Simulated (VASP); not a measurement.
# Gap of CaB6, level by level, part 4 of 6

Aim: compute the gap of CaB6 from the cheapest level upwards and hold each value against experiment. LASPH is on for some levels and off for others; the table marks which. The start is a cell from a database of measured crystal structures.

VASP 6.6.1, plane waves and PAW; the level of theory is named at each step.

So far, least gap on mesh and path (eV): step 2 (bands, level LDA) 0.0806; step 4 (bands, level PBE) 0.188; step 5 (bands, level r2SCAN) 0.290; step 6 (bands, level TB-mBJ) 0.450; step 7 (bands, level AM05) 0.150.

The database entry behind the starting cell differs from later determinations by our own check (0.1 to 0.3 % short, old inner coordinate), so it need not match the best structure at ambient conditions.

### Step 8. Starting orbitals for the hybrid

This step: PBE; plane waves and PAW (Ca_sv, B) (VASP 6.6.1).

A hybrid converges badly from random orbitals, so a cheap semilocal run writes a WAVECAR on the same mesh first.

INCAR reads:

```
SYSTEM = CaB6
PREC = Accurate
ENCUT = 420
EDIFF = 1E-05
NELM = 100
ISMEAR = 0
SIGMA = 0.02
LREAL = .FALSE.
ALGO = Normal
GGA = PE
NBANDS = 21
LORBIT = 11
LWAVE = .TRUE.
LCHARG = .FALSE.
KPAR = 8
```

POSCAR reads:

```
CaB6
1.0
    4.1450000000      0.0000000000      0.0000000000
    0.0000000000      4.1450000000      0.0000000000
    0.0000000000      0.0000000000      4.1450000000
Ca B
1 6
Direct
    0.5000000000      0.5000000000      0.5000000000
    0.0000000000      0.0000000000      0.2930000000
    0.0000000000      0.0000000000      0.7070000000
    0.2930000000      0.0000000000      0.0000000000
    0.7070000000      0.0000000000      0.0000000000
    0.0000000000      0.2930000000      0.0000000000
    0.0000000000      0.7070000000      0.0000000000
```

KPOINTS reads:

```
Automatic mesh
0
Gamma
4 4 4
0 0 0
```

The projector-augmented-wave data sets are Ca_sv and B (PBE family, release 64).

The run is started by

```sh
> mpirun -np 8 vasp_std
```

Numbers of over 12 decimals in the logs are rounded to 6 here.

The log of the run:

```text
[... set-up lines as in an earlier step ...]
 entering main loop
       N       E                     dE             d eps       ncg     rms          rms(c)
DAV:   1     0.135193671694E+03    0.13519E+03   -0.11960E+04   420   0.106E+03
DAV:   2    -0.433244839354E+02   -0.17852E+03   -0.17446E+03   553   0.281E+02
DAV:   3    -0.504673667141E+02   -0.71429E+01   -0.71201E+01   723   0.504E+01
DAV:   4    -0.505917874608E+02   -0.12442E+00   -0.12421E+00   584   0.541E+00
DAV:   5    -0.505969853348E+02   -0.51979E-02   -0.51971E-02   620   0.807E-01    0.104E+01
DAV:   6    -0.456880654839E+02    0.49089E+01   -0.68360E+00   548   0.139E+01    0.531E+00
DAV:   7    -0.448927945318E+02    0.79527E+00   -0.58354E+00   575   0.105E+01    0.161E+00
DAV:   8    -0.449650372138E+02   -0.72243E-01   -0.17011E+00   536   0.648E+00    0.126E+00
DAV:   9    -0.448782064884E+02    0.86831E-01   -0.17630E-01   568   0.224E+00    0.358E-01
DAV:  10    -0.448691309299E+02    0.90756E-02   -0.61596E-02   591   0.120E+00    0.152E-01
DAV:  11    -0.448699063220E+02   -0.77539E-03   -0.42971E-03   577   0.385E-01    0.802E-02
DAV:  12    -0.448699852830E+02   -0.78961E-04   -0.26910E-04   633   0.954E-02    0.446E-02
DAV:  13    -0.448699248863E+02    0.60397E-04   -0.37279E-04   559   0.106E-01    0.714E-03
DAV:  14    -0.448699264661E+02   -0.15798E-05   -0.22413E-05   450   0.297E-02
   1 F= -.44869926E+02 E0= -.44869926E+02  d E =-.282616E-12
 writing wavefunctions
```

Elapsed: 3 s, on 8 MPI ranks of AMD EPYC 9R45, shared host; peak memory 1.2 GiB.

From OUTCAR (step 8):

```text
   k-points           NKPTS =     10   k-points in BZ     NKDIM =     10   number of bands    NBANDS=     21

   NELECT =      28.0000    total number of electrons

 E-fermi :   4.5906

 k-point     1 :       0.0000    0.0000    0.0000
  band No.  band energies     occupation
    ...
     10      -0.4044      2.00000
     11      -0.4044      2.00000
     12       4.1322      2.00000
     13       4.1322      2.00000
     14       4.1322      2.00000
     15       7.7212      0.00000
     16       7.7212      0.00000
     17       7.7212      0.00000
     18       8.0362      0.00000
     19       8.0362      0.00000
    ...

  Total        1.1202953      1.1202953      1.1202953      0.0000000      0.0000000     -0.0000000
  in kB       25.2040018     25.2040018     25.2040018      0.0000000      0.0000000     -0.0000000
  external PRESSURE =      25.2040018 kB  Pullay stress =       0.0000000 kB

 POSITION                                       TOTAL-FORCE (eV/Angst)
 -----------------------------------------------------------------------------------
      2.07250      2.07250      2.07250         0.000000      0.000000     -0.000000
      0.00000      0.00000      1.21448         0.000000     -0.000000      1.340525
      0.00000      0.00000      2.93052         0.000000      0.000000     -1.340525
      1.21448      0.00000      0.00000         1.340525      0.000000      0.000000
      2.93052      0.00000      0.00000        -1.340525     -0.000000     -0.000000
      0.00000      1.21448      0.00000         0.000000      1.340525      0.000000
      0.00000      2.93052      0.00000         0.000000     -1.340525     -0.000000
 -----------------------------------------------------------------------------------
    total drift:                                0.000000      0.000000      0.000000

  FREE ENERGIE OF THE ION-ELECTRON SYSTEM (eV)
  ---------------------------------------------------
  free  energy   TOTEN  =       -44.8699264661 eV

  energy  without entropy=      -44.8699264661  energy(sigma->0) =      -44.86992647

[... 7 parts as in an earlier step ...]

[... 9 further parts left out ...]
```

The gap is read on the k-mesh alone, so it is an upper bound where the band edges lie off the mesh.

A gap read on the k-mesh alone can miss the band edges.

Numbers from this step:

```yaml
bands: 21
free_energy_toten: -44.87 eV
fermi_energy: 4.591 eV
pressure: 2.520 GPa
gap_on_the_k_mesh: 0.1885 eV
least_direct_gap_on_the_k_mesh: 0.1885 eV
```

Force by atom:

| atom | x (eV/Å) | y (eV/Å) | z (eV/Å) | size |
| --- | --- | --- | --- | --- |
| Ca1 | 0.00 | 0.00 | 0.00 | 0.00 |
| B2 | 0.00 | 0.00 | 1.34 | 1.34 |
| B3 | 0.00 | 0.00 | -1.34 | 1.34 |
| B4 | 1.34 | 0.00 | 0.00 | 1.34 |
| B5 | -1.34 | 0.00 | 0.00 | 1.34 |
| B6 | 0.00 | 1.34 | 0.00 | 1.34 |
| B7 | 0.00 | -1.34 | 0.00 | 1.34 |

### Step 9. Bands with HSE06

This step: HSE06; plane waves and PAW (Ca_sv, B) (VASP 6.6.1).

HSE06 mixes in a quarter of exact exchange at short range, at far higher cost; in semiconductors this cures much of the gap error, while metals seldom gain.

INCAR reads:

```
SYSTEM = CaB6
PREC = Accurate
ENCUT = 420
EDIFF = 1E-06
NELM = 100
ISMEAR = 0
SIGMA = 0.02
LREAL = .FALSE.
ALGO = Normal
LHFCALC = .TRUE.
AEXX = 0.25
GGA = PE
HFSCREEN = 0.2
LASPH = .TRUE.
NBANDS = 21
PRECFOCK = Fast
LORBIT = 11
LWAVE = .FALSE.
LCHARG = .FALSE.
KPAR = 8
```

POSCAR is that of step 8.

KPOINTS is that of step 8.

KPOINTS_OPT reads:

```
Line mode
6
Line-mode
Reciprocal
  0.00000000   0.00000000   0.00000000 GAMMA
  0.00000000   0.50000000   0.00000000 X

  0.00000000   0.50000000   0.00000000 X
  0.50000000   0.50000000   0.00000000 M

  0.50000000   0.50000000   0.00000000 M
  0.00000000   0.00000000   0.00000000 GAMMA

  0.00000000   0.00000000   0.00000000 GAMMA
  0.50000000   0.50000000   0.50000000 R

  0.50000000   0.50000000   0.50000000 R
  0.00000000   0.50000000   0.00000000 X

  0.50000000   0.50000000   0.00000000 M
  0.50000000   0.50000000   0.50000000 R
```

The WAVECAR or CHGCAR of an earlier step is read.

The run is started by

```sh
> mpirun -np 8 vasp_std
```

The log of the run:

```text
[banner, memory and clock lines left out]
running    8 mpi-ranks, on    1 nodes
[...]
[... a notice as in an earlier step ...]

 LDA part: xc-table for (Slater+PW92), standard interpolation
 found WAVECAR, reading the header
 POSCAR, INCAR and KPOINTS ok, starting setup
[...]
reading WAVECAR
 the WAVECAR file was read successfully
 initial charge from wavefunction
 entering main loop
       N       E                     dE             d eps       ncg     rms          rms(c)
DAV:   1    -0.492812644539E+02   -0.49281E+02   -0.61815E-01   479   0.566E+00    0.603E-01
DAV:   2    -0.492844870943E+02   -0.32226E-02   -0.21094E-02   547   0.107E+00    0.385E-01
DAV:   3    -0.492828750409E+02    0.16121E-02   -0.14240E-03   531   0.295E-01    0.221E-01
DAV:   4    -0.492823938389E+02    0.48120E-03   -0.41639E-04   574   0.151E-01    0.127E-01
[...]
DAV:   8    -0.492821705088E+02    0.54359E-05   -0.20088E-06   440   0.112E-02    0.147E-02
[...]
1 F= -.49282168E+02 E0= -.49282168E+02  d E =-.353692E-16
 Start KPOINTS_OPT (optional k-point list driver)
k-point batch [1-10\36]
       N       E                     dE             ncg
DAV:   1    -0.377262710677E+03   -0.45014E+04      420
DAV:   2    -0.218715627978E+04   -0.18099E+04      486
DAV:   3    -0.234203918166E+04   -0.15488E+03      678
DAV:   4    -0.234884686941E+04   -0.68077E+01      572
DAV:   5    -0.234904726818E+04   -0.20040E+00      632
DAV:   6    -0.234905216483E+04   -0.48967E-02      564
DAV:   7    -0.234905228502E+04   -0.12019E-03      648
DAV:   8    -0.234905228726E+04   -0.22357E-05      453
DAV:   9    -0.234905228732E+04   -0.69063E-07      456
[...]
k-point batch [31-36\36]
       N       E                     dE             ncg
DAV:   1     0.246447451158E+04   -0.55611E+04      252
DAV:   2     0.136873728757E+04   -0.10957E+04      299
DAV:   3     0.127818549395E+04   -0.90552E+02      408
DAV:   4     0.127498544236E+04   -0.32001E+01      358
DAV:   5     0.127488512288E+04   -0.10032E+00      383
DAV:   6     0.127488375645E+04   -0.13664E-02      319
DAV:   7     0.127488372539E+04   -0.31060E-04      391
DAV:   8     0.127488372426E+04   -0.11320E-05      287
DAV:   9     0.127488372424E+04   -0.20942E-07      263
```

It took 4.1 min on 8 MPI ranks; peak memory 2.2 GiB; 33 min of CPU time.

OUTCAR, selected parts (step 9):

```text
 POSITION                                       TOTAL-FORCE (eV/Angst)
 -----------------------------------------------------------------------------------
      2.07250      2.07250      2.07250         0.000000      0.000000      0.000000
      0.00000      0.00000      1.21448        -0.000000      0.000000      1.180596
      0.00000      0.00000      2.93052         0.000000      0.000000     -1.180596
      1.21448      0.00000      0.00000         1.180596      0.000000     -0.000000
      2.93052      0.00000      0.00000        -1.180596      0.000000      0.000000
      0.00000      1.21448      0.00000         0.000000      1.180596      0.000000
      0.00000      2.93052      0.00000        -0.000000     -1.180596     -0.000000
 -----------------------------------------------------------------------------------
    total drift:                               -0.000001     -0.000001     -0.000001

  FREE ENERGIE OF THE ION-ELECTRON SYSTEM (eV)
  ---------------------------------------------------
  free  energy   TOTEN  =       -49.2821682430 eV

  energy  without entropy=      -49.2821682430  energy(sigma->0) =      -49.28216824

[... 1 part as in an earlier step ...]

[... 2 further parts left out ...]
[key lines of the parts left out:]
E-fermi :   4.2692
```

The electronic bands at the labelled points (eV, zero at the valence-band top; v1 is the highest filled band, c1 the lowest empty one):

| point | v4 | v3 | v2 | v1 | c1 | c2 | c3 | c4 |
| --- | --- | --- | --- | --- | --- | --- | --- | --- |
| Γ | -5.66 | -0.37 | -0.37 | -0.37 | 4.02 | 4.02 | 4.02 | 4.68 |
| 0.40 of the way | -4.12 | -1.28 | -1.28 | -0.25 | 2.26 | 4.72 | 4.72 | 4.95 |
| X | -2.53 | -2.53 | -1.84 | 0.00 | 0.79 | 4.39 | 4.39 | 4.81 |
| 0.60 of the way | -2.74 | -2.73 | -1.97 | -1.61 | 2.72 | 4.13 | 5.83 | 6.07 |
| M | -2.83 | -2.83 | -1.52 | -1.52 | 4.04 | 4.04 | 5.44 | 5.66 |
| 0.40 of the way | -2.98 | -2.64 | -2.23 | -1.66 | 3.11 | 3.39 | 5.46 | 5.56 |
| Γ | -5.66 | -0.37 | -0.37 | -0.37 | 4.02 | 4.02 | 4.02 | 4.68 |
| 0.40 of the way | -3.69 | -2.39 | -2.39 | -1.78 | 4.02 | 4.02 | 5.02 | 5.45 |
| R | -4.67 | -1.17 | -1.17 | -1.17 | 5.14 | 6.14 | 6.32 | 6.32 |
| 0.40 of the way | -3.81 | -2.57 | -2.28 | -1.32 | 4.76 | 5.54 | 5.58 | 6.09 |
| X | -2.53 | -2.53 | -1.84 | 0.00 | 0.79 | 4.39 | 4.39 | 4.81 |
| jump to M | -2.83 | -2.83 | -1.52 | -1.52 | 4.04 | 4.04 | 5.44 | 5.66 |
| 0.60 of the way | -4.14 | -2.51 | -1.23 | -1.23 | 5.83 | 5.84 | 5.96 | 5.96 |
| R | -4.67 | -1.17 | -1.17 | -1.17 | 5.14 | 6.14 | 6.32 | 6.32 |

Of the projections kept (Ca, B), the largest for each band there; the rest of the weight can lie on other orbitals:

| point | v4 | v3 | v2 | v1 | c1 | c2 | c3 | c4 |
| --- | --- | --- | --- | --- | --- | --- | --- | --- |
| Γ | B 0.97 | B 0.94 | B 0.94 | B 0.93 | B 1.00 | B 1.00 | B 1.00 | Ca 0.84 |
| X | B 0.98 | B 0.98 | B 0.99 | B 1.00 | B 0.52 | Ca 0.57 | Ca 0.57 | B 0.56 |
| M | B 0.92 | B 0.92 | B 1.00 | B 1.00 | B 0.91 | B 0.91 | Ca 0.94 | Ca 0.74 |
| Γ | B 0.97 | B 0.94 | B 0.94 | B 0.93 | B 1.00 | B 1.00 | B 1.00 | Ca 0.84 |
| R | B 0.95 | B 1.00 | B 1.00 | B 1.00 | Ca 1.00 | B 1.00 | Ca 1.00 | Ca 1.00 |
| X | B 0.98 | B 0.98 | B 0.99 | B 1.00 | B 0.52 | Ca 0.57 | Ca 0.57 | B 0.56 |

The gap is 0.79 eV, direct at X. Against LDA that is +0.71 eV; this run took 23 times the core time, on fewer points of the path. The gap lies -0.36 eV from the measured 1.15 eV.

(Part 4 of 6 ends here.)

[Lines on the potential files, build, host, timing and source positions are cut from VASP's logs without a mark.]

[Logs are printed without paths, hosts, clocks, repeated set-up lines and the standing remarks that a program may print on its own settings, such as how far it seeks lower states.]

[Hosts, paths, dates, database ids (printed as entryN), source tags and the programs' standing remarks are cut or masked in the printed files.]

[A measured line is paired with the nearest computed mode of its activity, which favours agreement.]

[In band tables of VASP the shares of atoms and orbitals are scaled to a sum of 1 inside the atoms' spheres.]
